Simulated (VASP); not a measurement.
# MnSb with r2SCAN + rVV10: from relaxation to properties, part 12 of 13

Aim: relax MnSb, then compute properties on the relaxed cell. The start is a cell from a database of measured crystal structures.

VASP 6.6.1, plane waves and PAW; the level of theory is named at each step.

Still holding for the runs below: The magnetic order is the lowest of the few collinear ones that converged above; longer or canted patterns were not tried. The k-mesh is coarse for a metal.

So far, moment of the cell, from the last line of the log (μB): step 2 (magnetic start: ferromagnetic) 7.32; step 9 (single point with fields (r2SCAN + rVV10)) 7.32; step 11 (total and projected DOS (r2SCAN + rVV10)) 7.42; step 12 (volume scan with r2SCAN + rVV10) 7.16; step 13 (volume scan with r2SCAN + rVV10 (run 2)) 7.19.

The database entry behind the starting cell differs from later determinations by our own check (a about 0.5 % long), so it need not match the best structure at ambient conditions.

## 16. Volume scan with r2SCAN + rVV10 (run 5)

Level of this step: r2SCAN with rVV10, spin-polarised from a ferromagnetic start; plane waves and PAW (Mn_pv, Sb) (VASP).

INCAR

```
SYSTEM = MnSb
PREC = Accurate
ENCUT = 400
EDIFF = 1E-06
NELM = 100
ISMEAR = 0
SIGMA = 0.05
LREAL = .FALSE.
ALGO = Normal
METAGGA = R2SCAN
LUSE_VDW = .TRUE.
IVDW_NL = 2
BPARAM = 11.95
CPARAM = 0.0093
LASPH = .TRUE.
NBANDS = 31
ISPIN = 2
MAGMOM = 3.799 3.799 -0.184 -0.184
LMAXMIX = 4
LORBIT = 11
LWAVE = .FALSE.
LCHARG = .FALSE.
KPAR = 8
ISIF = 2
```

POSCAR

```
MnSb
1.0
    4.1548801888      0.0000000000      0.0000000000
   -2.0774400943      3.5982317932      0.0000000000
    0.0000000000      0.0000000000      5.8350734034
Mn Sb
2 2
Direct
    0.0000000000      0.0000000000      0.0000000000
    0.0000000000      0.0000000000      0.5000000000
    0.3333333333      0.6666666667      0.2500000000
    0.6666666667      0.3333333333      0.7500000000
```

KPOINTS

```
Automatic mesh
0
Gamma
8 8 5
0 0 0
```

The projector-augmented-wave data sets are Mn_pv and Sb (PBE family, release 64).

Command:

```bash
$ mpirun -np 8 vasp_std
```

Output:

```text
[... set-up lines as in an earlier step ...]
 entering main loop
       N       E                     dE             d eps       ncg     rms          rms(c)
Total rVV10 correction in eV:      1.0127500    45.3024011
Total rVV10 correction in eV:      1.0127500    45.3024011
Total rVV10 correction in eV:      1.0127500    45.3024011
Total rVV10 correction in eV:      1.0127500    45.3024011
Total rVV10 correction in eV:      1.0127500    45.3024011
Total rVV10 correction in eV:      1.0127500    45.3024011
Total rVV10 correction in eV:      1.0127500    45.3024011
Total rVV10 correction in eV:      1.0127500    45.3024011
DAV:   1     0.231350022607E+03    0.23135E+03   -0.16813E+04  4192   0.978E+02
DAV:   2    -0.732594139876E+02   -0.30461E+03   -0.29107E+03  3979   0.310E+02
DAV:   3    -0.878841342756E+02   -0.14625E+02   -0.14375E+02  4409   0.788E+01
DAV:   4    -0.881314576042E+02   -0.24732E+00   -0.24705E+00  4043   0.102E+01
DAV:   5    -0.881376674266E+02   -0.62098E-02   -0.62097E-02  4353   0.174E+00    0.146E+01
Total rVV10 correction in eV:      0.9741024    45.3023990
[...]
Total rVV10 correction in eV:      0.9859646    45.3023988
Total rVV10 correction in eV:      0.9859646    45.3023988
Total rVV10 correction in eV:      0.9859646    45.3023988
Total rVV10 correction in eV:      0.9859646    45.3023988
DAV:  17    -0.810090747086E+02   -0.32044E-06   -0.75025E-07  2035   0.503E-03
Total rVV10 correction in eV:      0.9859672    45.3023988
Total rVV10 correction in eV:      0.9859672    45.3023988
Total rVV10 correction in eV:      0.9859672    45.3023988
Total rVV10 correction in eV:      0.9859672    45.3023988
Total rVV10 correction in eV:      0.9859672    45.3023988
Total rVV10 correction in eV:      0.9859672    45.3023988
Total rVV10 correction in eV:      0.9859672    45.3023988
Total rVV10 correction in eV:      0.9859672    45.3023988
Total rVV10 correction in eV:      0.9859683    45.3023988
Total rVV10 correction in eV:      0.9859683    45.3023988
Total rVV10 correction in eV:      0.9859683    45.3023988
Total rVV10 correction in eV:      0.9859683    45.3023988
Total rVV10 correction in eV:      0.9859683    45.3023988
Total rVV10 correction in eV:      0.9859683    45.3023988
Total rVV10 correction in eV:      0.9859683    45.3023988
Total rVV10 correction in eV:      0.9859683    45.3023988
   1 F= -.81009075E+02 E0= -.81007604E+02  d E =-.294194E-02  mag=     7.4671
```

Elapsed: 3.3 min, on 8 MPI ranks of Intel Xeon Platinum 8175M at 2.50GHz (Skylake/Cascade Lake), shared host; peak memory 3.2 GiB.

OUTCAR, selected parts (step 16):

```text
  Total       -0.8867578     -0.8867578     -0.8334052     -0.0000000      0.0000000      0.0000000
  in kB      -16.2862699    -16.2862699    -15.3063912     -0.0000000      0.0000000      0.0000000
  external PRESSURE =     -15.9596437 kB  Pullay stress =       0.0000000 kB

 POSITION                                       TOTAL-FORCE (eV/Angst)
 -----------------------------------------------------------------------------------
      0.00000      0.00000      0.00000         0.000000     -0.000000     -0.000000
      0.00000      0.00000      2.91754         0.000000     -0.000000     -0.000000
     -0.00000      2.39882      1.45877        -0.000000      0.000000      0.000000
      2.07744      1.19941      4.37631         0.000000     -0.000000     -0.000000
 -----------------------------------------------------------------------------------
    total drift:                               -0.000000      0.000000     -0.000000

  FREE ENERGIE OF THE ION-ELECTRON SYSTEM (eV)
  ---------------------------------------------------
  free  energy   TOTEN  =       -81.0090747086 eV

  energy  without entropy=      -81.0061327726  energy(sigma->0) =      -81.00760374

 magnetization (x)
# of ion       s       p       d       tot
------------------------------------------
    1        0.046   0.033   3.782   3.861
    2        0.046   0.033   3.782   3.861
    3        0.016  -0.202   0.004  -0.181
    4        0.016  -0.202   0.004  -0.181
--------------------------------------------------
tot          0.124  -0.338   7.573   7.360

[... 1 part as in an earlier step ...]

[... 2 further parts left out ...]
[key lines of the parts left out:]
E-fermi :   7.6625
```

Spin moment in the PAW sphere by atom:

```
atom  spin moment in the PAW sphere (μB)
 Mn1                                3.86
 Mn2                                3.86
 Sb3                               -0.18
 Sb4                               -0.18
```

The pressure falls from -0.83 to -1.60 GPa.

The run ends at a pressure of -1.60 GPa.

## 17. Volume scan with r2SCAN + rVV10 (run 6)

INCAR is that of step 16.

POSCAR

```
MnSb
1.0
    4.1818606863      0.0000000000      0.0000000000
   -2.0909303431      3.6215975894      0.0000000000
    0.0000000000      0.0000000000      5.8729645522
Mn Sb
2 2
Direct
    0.0000000000      0.0000000000      0.0000000000
    0.0000000000      0.0000000000      0.5000000000
    0.3333333333      0.6666666667      0.2500000000
    0.6666666667      0.3333333333      0.7500000000
```

KPOINTS is that of step 16.

Command:

```bash
$ mpirun -np 8 vasp_std
```

Output:

```text
[... set-up lines as in an earlier step ...]
 entering main loop
       N       E                     dE             d eps       ncg     rms          rms(c)
Total rVV10 correction in eV:      1.0217994    45.3024011
Total rVV10 correction in eV:      1.0217994    45.3024011
Total rVV10 correction in eV:      1.0217994    45.3024011
Total rVV10 correction in eV:      1.0217994    45.3024011
Total rVV10 correction in eV:      1.0217994    45.3024011
Total rVV10 correction in eV:      1.0217994    45.3024011
Total rVV10 correction in eV:      1.0217994    45.3024011
Total rVV10 correction in eV:      1.0217994    45.3024011
DAV:   1     0.227988471011E+03    0.22799E+03   -0.16900E+04  4208   0.974E+02
DAV:   2    -0.737940195704E+02   -0.30178E+03   -0.28900E+03  4000   0.309E+02
DAV:   3    -0.879249373264E+02   -0.14131E+02   -0.13927E+02  4431   0.780E+01
DAV:   4    -0.881523810990E+02   -0.22744E+00   -0.22729E+00  4071   0.995E+00
DAV:   5    -0.881583668174E+02   -0.59857E-02   -0.59856E-02  4365   0.171E+00    0.145E+01
Total rVV10 correction in eV:      0.9829341    45.3023955
[...]
Total rVV10 correction in eV:      0.9949986    45.3023949
Total rVV10 correction in eV:      0.9949986    45.3023949
Total rVV10 correction in eV:      0.9949986    45.3023949
Total rVV10 correction in eV:      0.9949986    45.3023949
DAV:  17    -0.809920416155E+02   -0.78259E-06   -0.25579E-07  1958   0.274E-03
Total rVV10 correction in eV:      0.9950016    45.3023949
Total rVV10 correction in eV:      0.9950016    45.3023949
Total rVV10 correction in eV:      0.9950016    45.3023949
Total rVV10 correction in eV:      0.9950016    45.3023949
Total rVV10 correction in eV:      0.9950016    45.3023949
Total rVV10 correction in eV:      0.9950016    45.3023949
Total rVV10 correction in eV:      0.9950016    45.3023949
Total rVV10 correction in eV:      0.9950016    45.3023949
Total rVV10 correction in eV:      0.9950016    45.3023949
Total rVV10 correction in eV:      0.9950016    45.3023949
Total rVV10 correction in eV:      0.9950016    45.3023949
Total rVV10 correction in eV:      0.9950016    45.3023949
Total rVV10 correction in eV:      0.9950016    45.3023949
Total rVV10 correction in eV:      0.9950016    45.3023949
Total rVV10 correction in eV:      0.9950016    45.3023949
Total rVV10 correction in eV:      0.9950016    45.3023949
   1 F= -.80992042E+02 E0= -.80991080E+02  d E =-.192234E-02  mag=     7.5927
```

The job ended after 3.6 min (8 MPI ranks; peak memory 3.2 GiB).

OUTCAR, selected parts (step 17):

```text
  Total       -1.4441388     -1.4441388     -1.1286001     -0.0000000      0.0000000      0.0000000
  in kB      -26.0131164    -26.0131164    -20.3293510     -0.0000000      0.0000000      0.0000000
  external PRESSURE =     -24.1185279 kB  Pullay stress =       0.0000000 kB

 POSITION                                       TOTAL-FORCE (eV/Angst)
 -----------------------------------------------------------------------------------
      0.00000      0.00000      0.00000         0.000000      0.000000     -0.000000
      0.00000      0.00000      2.93648         0.000000      0.000000     -0.000000
     -0.00000      2.41440      1.46824        -0.000000     -0.000000      0.000000
      2.09093      1.20720      4.40472         0.000000      0.000000     -0.000000
 -----------------------------------------------------------------------------------
    total drift:                               -0.000000      0.000000     -0.000000

  FREE ENERGIE OF THE ION-ELECTRON SYSTEM (eV)
  ---------------------------------------------------
  free  energy   TOTEN  =       -80.9920416155 eV

  energy  without entropy=      -80.9901192801  energy(sigma->0) =      -80.99108045

 magnetization (x)
# of ion       s       p       d       tot
------------------------------------------
    1        0.048   0.034   3.834   3.915
    2        0.048   0.034   3.834   3.915
    3        0.018  -0.203   0.005  -0.180
    4        0.018  -0.203   0.005  -0.180
--------------------------------------------------
tot          0.131  -0.339   7.677   7.470

[... 1 part as in an earlier step ...]

[... 2 further parts left out ...]
[key lines of the parts left out:]
E-fermi :   7.4384
```

The pressure falls from -1.60 to -2.41 GPa.

The run ends at a pressure of -2.41 GPa.

## 18. Volume scan with r2SCAN + rVV10 (run 7)

A prediction first. A least-squares parabola for the 6 pressures of evenly scaled cells so far, P = -0.83 -53.4 t +377 t² GPa with t = ln(V/V₁) and V₁ the volume at scale 1, gives -2.66 GPa at t = +0.0583.

INCAR is that of step 17.

POSCAR

```
MnSb
1.0
    4.2084974597      0.0000000000      0.0000000000
   -2.1042487298      3.6446657119      0.0000000000
    0.0000000000      0.0000000000      5.9103729783
Mn Sb
2 2
Direct
    0.0000000000      0.0000000000      0.0000000000
    0.0000000000      0.0000000000      0.5000000000
    0.3333333333      0.6666666667      0.2500000000
    0.6666666667      0.3333333333      0.7500000000
```

KPOINTS is that of step 17.

Command:

```bash
$ mpirun -np 8 vasp_std
```

Output:

```text
[... set-up lines as in an earlier step ...]
 entering main loop
       N       E                     dE             d eps       ncg     rms          rms(c)
Total rVV10 correction in eV:      1.0306835    45.3024011
Total rVV10 correction in eV:      1.0306835    45.3024011
Total rVV10 correction in eV:      1.0306835    45.3024011
Total rVV10 correction in eV:      1.0306835    45.3024011
Total rVV10 correction in eV:      1.0306835    45.3024011
Total rVV10 correction in eV:      1.0306835    45.3024011
Total rVV10 correction in eV:      1.0306835    45.3024011
Total rVV10 correction in eV:      1.0306835    45.3024011
DAV:   1     0.223798100793E+03    0.22380E+03   -0.16909E+04  4248   0.970E+02
DAV:   2    -0.737243224051E+02   -0.29752E+03   -0.28394E+03  3986   0.306E+02
DAV:   3    -0.879287234421E+02   -0.14204E+02   -0.14000E+02  4380   0.774E+01
DAV:   4    -0.881596536633E+02   -0.23093E+00   -0.23078E+00  4077   0.995E+00
DAV:   5    -0.881657235703E+02   -0.60699E-02   -0.60698E-02  4347   0.172E+00    0.143E+01
Total rVV10 correction in eV:      0.9918279    45.3023944
[...]
Total rVV10 correction in eV:      1.0036974    45.3023938
Total rVV10 correction in eV:      1.0036974    45.3023938
Total rVV10 correction in eV:      1.0036974    45.3023938
Total rVV10 correction in eV:      1.0036974    45.3023938
DAV:  17    -0.809644629440E+02   -0.54695E-06   -0.95170E-07  2418   0.615E-03
Total rVV10 correction in eV:      1.0037007    45.3023938
Total rVV10 correction in eV:      1.0037007    45.3023938
Total rVV10 correction in eV:      1.0037007    45.3023938
Total rVV10 correction in eV:      1.0037007    45.3023938
Total rVV10 correction in eV:      1.0037007    45.3023938
Total rVV10 correction in eV:      1.0037007    45.3023938
Total rVV10 correction in eV:      1.0037007    45.3023938
Total rVV10 correction in eV:      1.0037007    45.3023938
Total rVV10 correction in eV:      1.0036996    45.3023938
Total rVV10 correction in eV:      1.0036996    45.3023938
Total rVV10 correction in eV:      1.0036996    45.3023938
Total rVV10 correction in eV:      1.0036996    45.3023938
Total rVV10 correction in eV:      1.0036996    45.3023938
Total rVV10 correction in eV:      1.0036996    45.3023938
Total rVV10 correction in eV:      1.0036996    45.3023938
Total rVV10 correction in eV:      1.0036996    45.3023938
   1 F= -.80964463E+02 E0= -.80963172E+02  d E =-.258246E-02  mag=     7.6727
```

Wall time 3.7 min (8 MPI ranks); peak memory 3.1 GiB; 24 min of CPU time.

From OUTCAR (step 18):

```text
  Total       -2.0630608     -2.0630608     -1.5314083     -0.0000000      0.0000000      0.0000000
  in kB      -36.4605276    -36.4605276    -27.0646193     -0.0000000      0.0000000      0.0000000
  external PRESSURE =     -33.3285582 kB  Pullay stress =       0.0000000 kB

 POSITION                                       TOTAL-FORCE (eV/Angst)
 -----------------------------------------------------------------------------------
      0.00000      0.00000      0.00000        -0.000000      0.000000      0.000000
      0.00000      0.00000      2.95519        -0.000000      0.000000      0.000000
     -0.00000      2.42978      1.47759         0.000000     -0.000000      0.000000
      2.10425      1.21489      4.43278        -0.000000      0.000000     -0.000000
 -----------------------------------------------------------------------------------
    total drift:                               -0.000000      0.000000     -0.000000

  FREE ENERGIE OF THE ION-ELECTRON SYSTEM (eV)
  ---------------------------------------------------
  free  energy   TOTEN  =       -80.9644629440 eV

  energy  without entropy=      -80.9618804886  energy(sigma->0) =      -80.96317172

 magnetization (x)
# of ion       s       p       d       tot
------------------------------------------
    1        0.049   0.033   3.874   3.956
    2        0.049   0.033   3.874   3.956
    3        0.018  -0.206   0.005  -0.183
    4        0.018  -0.206   0.005  -0.183
--------------------------------------------------
tot          0.135  -0.346   7.756   7.546

[... 1 part as in an earlier step ...]

[... 2 further parts left out ...]
[key lines of the parts left out:]
E-fermi :   7.2188
```

The pressure falls from -2.41 to -3.33 GPa. The parabola predicted -2.66 GPa, +0.67 GPa off.

## 19. Comparing the runs

Times are for 8 MPI ranks of Intel Xeon Platinum 8175M at 2.50GHz (Skylake/Cascade Lake), shared host. The series side by side:

```
no.  volume scale  energy above the lowest point (meV/atom)  pressure (GPa)     time  memory (GiB)
  1          0.94                                     13.03           3.929  2.3 min           3.1
  2          0.96                                      4.07           2.028  2.3 min           3.1
  3          0.98                                         0          0.2942  2.6 min           3.2
  4             1                                      0.03         -0.8324  3.4 min           3.2
  5          1.02                                       2.4          -1.596  3.3 min           3.2
  6          1.04                                      6.53          -2.412  3.6 min           3.2
  7          1.06                                     13.51          -3.333  3.7 min           3.1
```

## 20. Fit for r2SCAN + rVV10

This step: Birch-Murnaghan fit, r2SCAN with rVV10; plane waves and PAW (VASP 6.6.1).

Derived from the runs above.

The fit is poor or the pressure derivative of its modulus unusual (most solids lie near 4 to 5), which can come from the mesh, from a state that changes along the scan or from a dispersion term that jumps, so the modulus isn't to be used.

Numbers from this step:

```
pressure derivative of the bulk modulus : 11.21
r.m.s. error of the fit                 : 2.32e-4 eV/atom
minimum inside the sampled range        : yes
bulk modulus                            : 59.19 GPa
equilibrium volume of the fit           : 21.22 Å³/atom
```

Energy above the fitted minimum against volume:

```
volume (Å³/atom)  energy above the fitted minimum (eV/atom)
           20.10                                     0.0135
           20.53                                    0.00457
           20.95                                     5.0e-4
           21.38                                     5.3e-4
           21.81                                    0.00290
           22.24                                    0.00703
           22.66                                     0.0140
```

The fit over cells of fixed shape and fractional positions puts the volume -0.78 % from the relaxed one.

(Part 12 of 13 ends here.)

[Lines on the potential files, build, host, timing and source positions are cut from VASP's logs without a mark.]

[Logs are printed without paths, hosts, clocks, repeated set-up lines and the standing remarks that a program may print on its own settings, such as how far it seeks lower states.]

[Hosts, paths, dates, database ids (printed as entryN), source tags and the programs' standing remarks are cut or masked in the printed files.]

[A measured line is paired with the nearest computed mode of its activity, which favours agreement.]

[In band tables of VASP the shares of atoms and orbitals are scaled to a sum of 1 inside the atoms' spheres.]
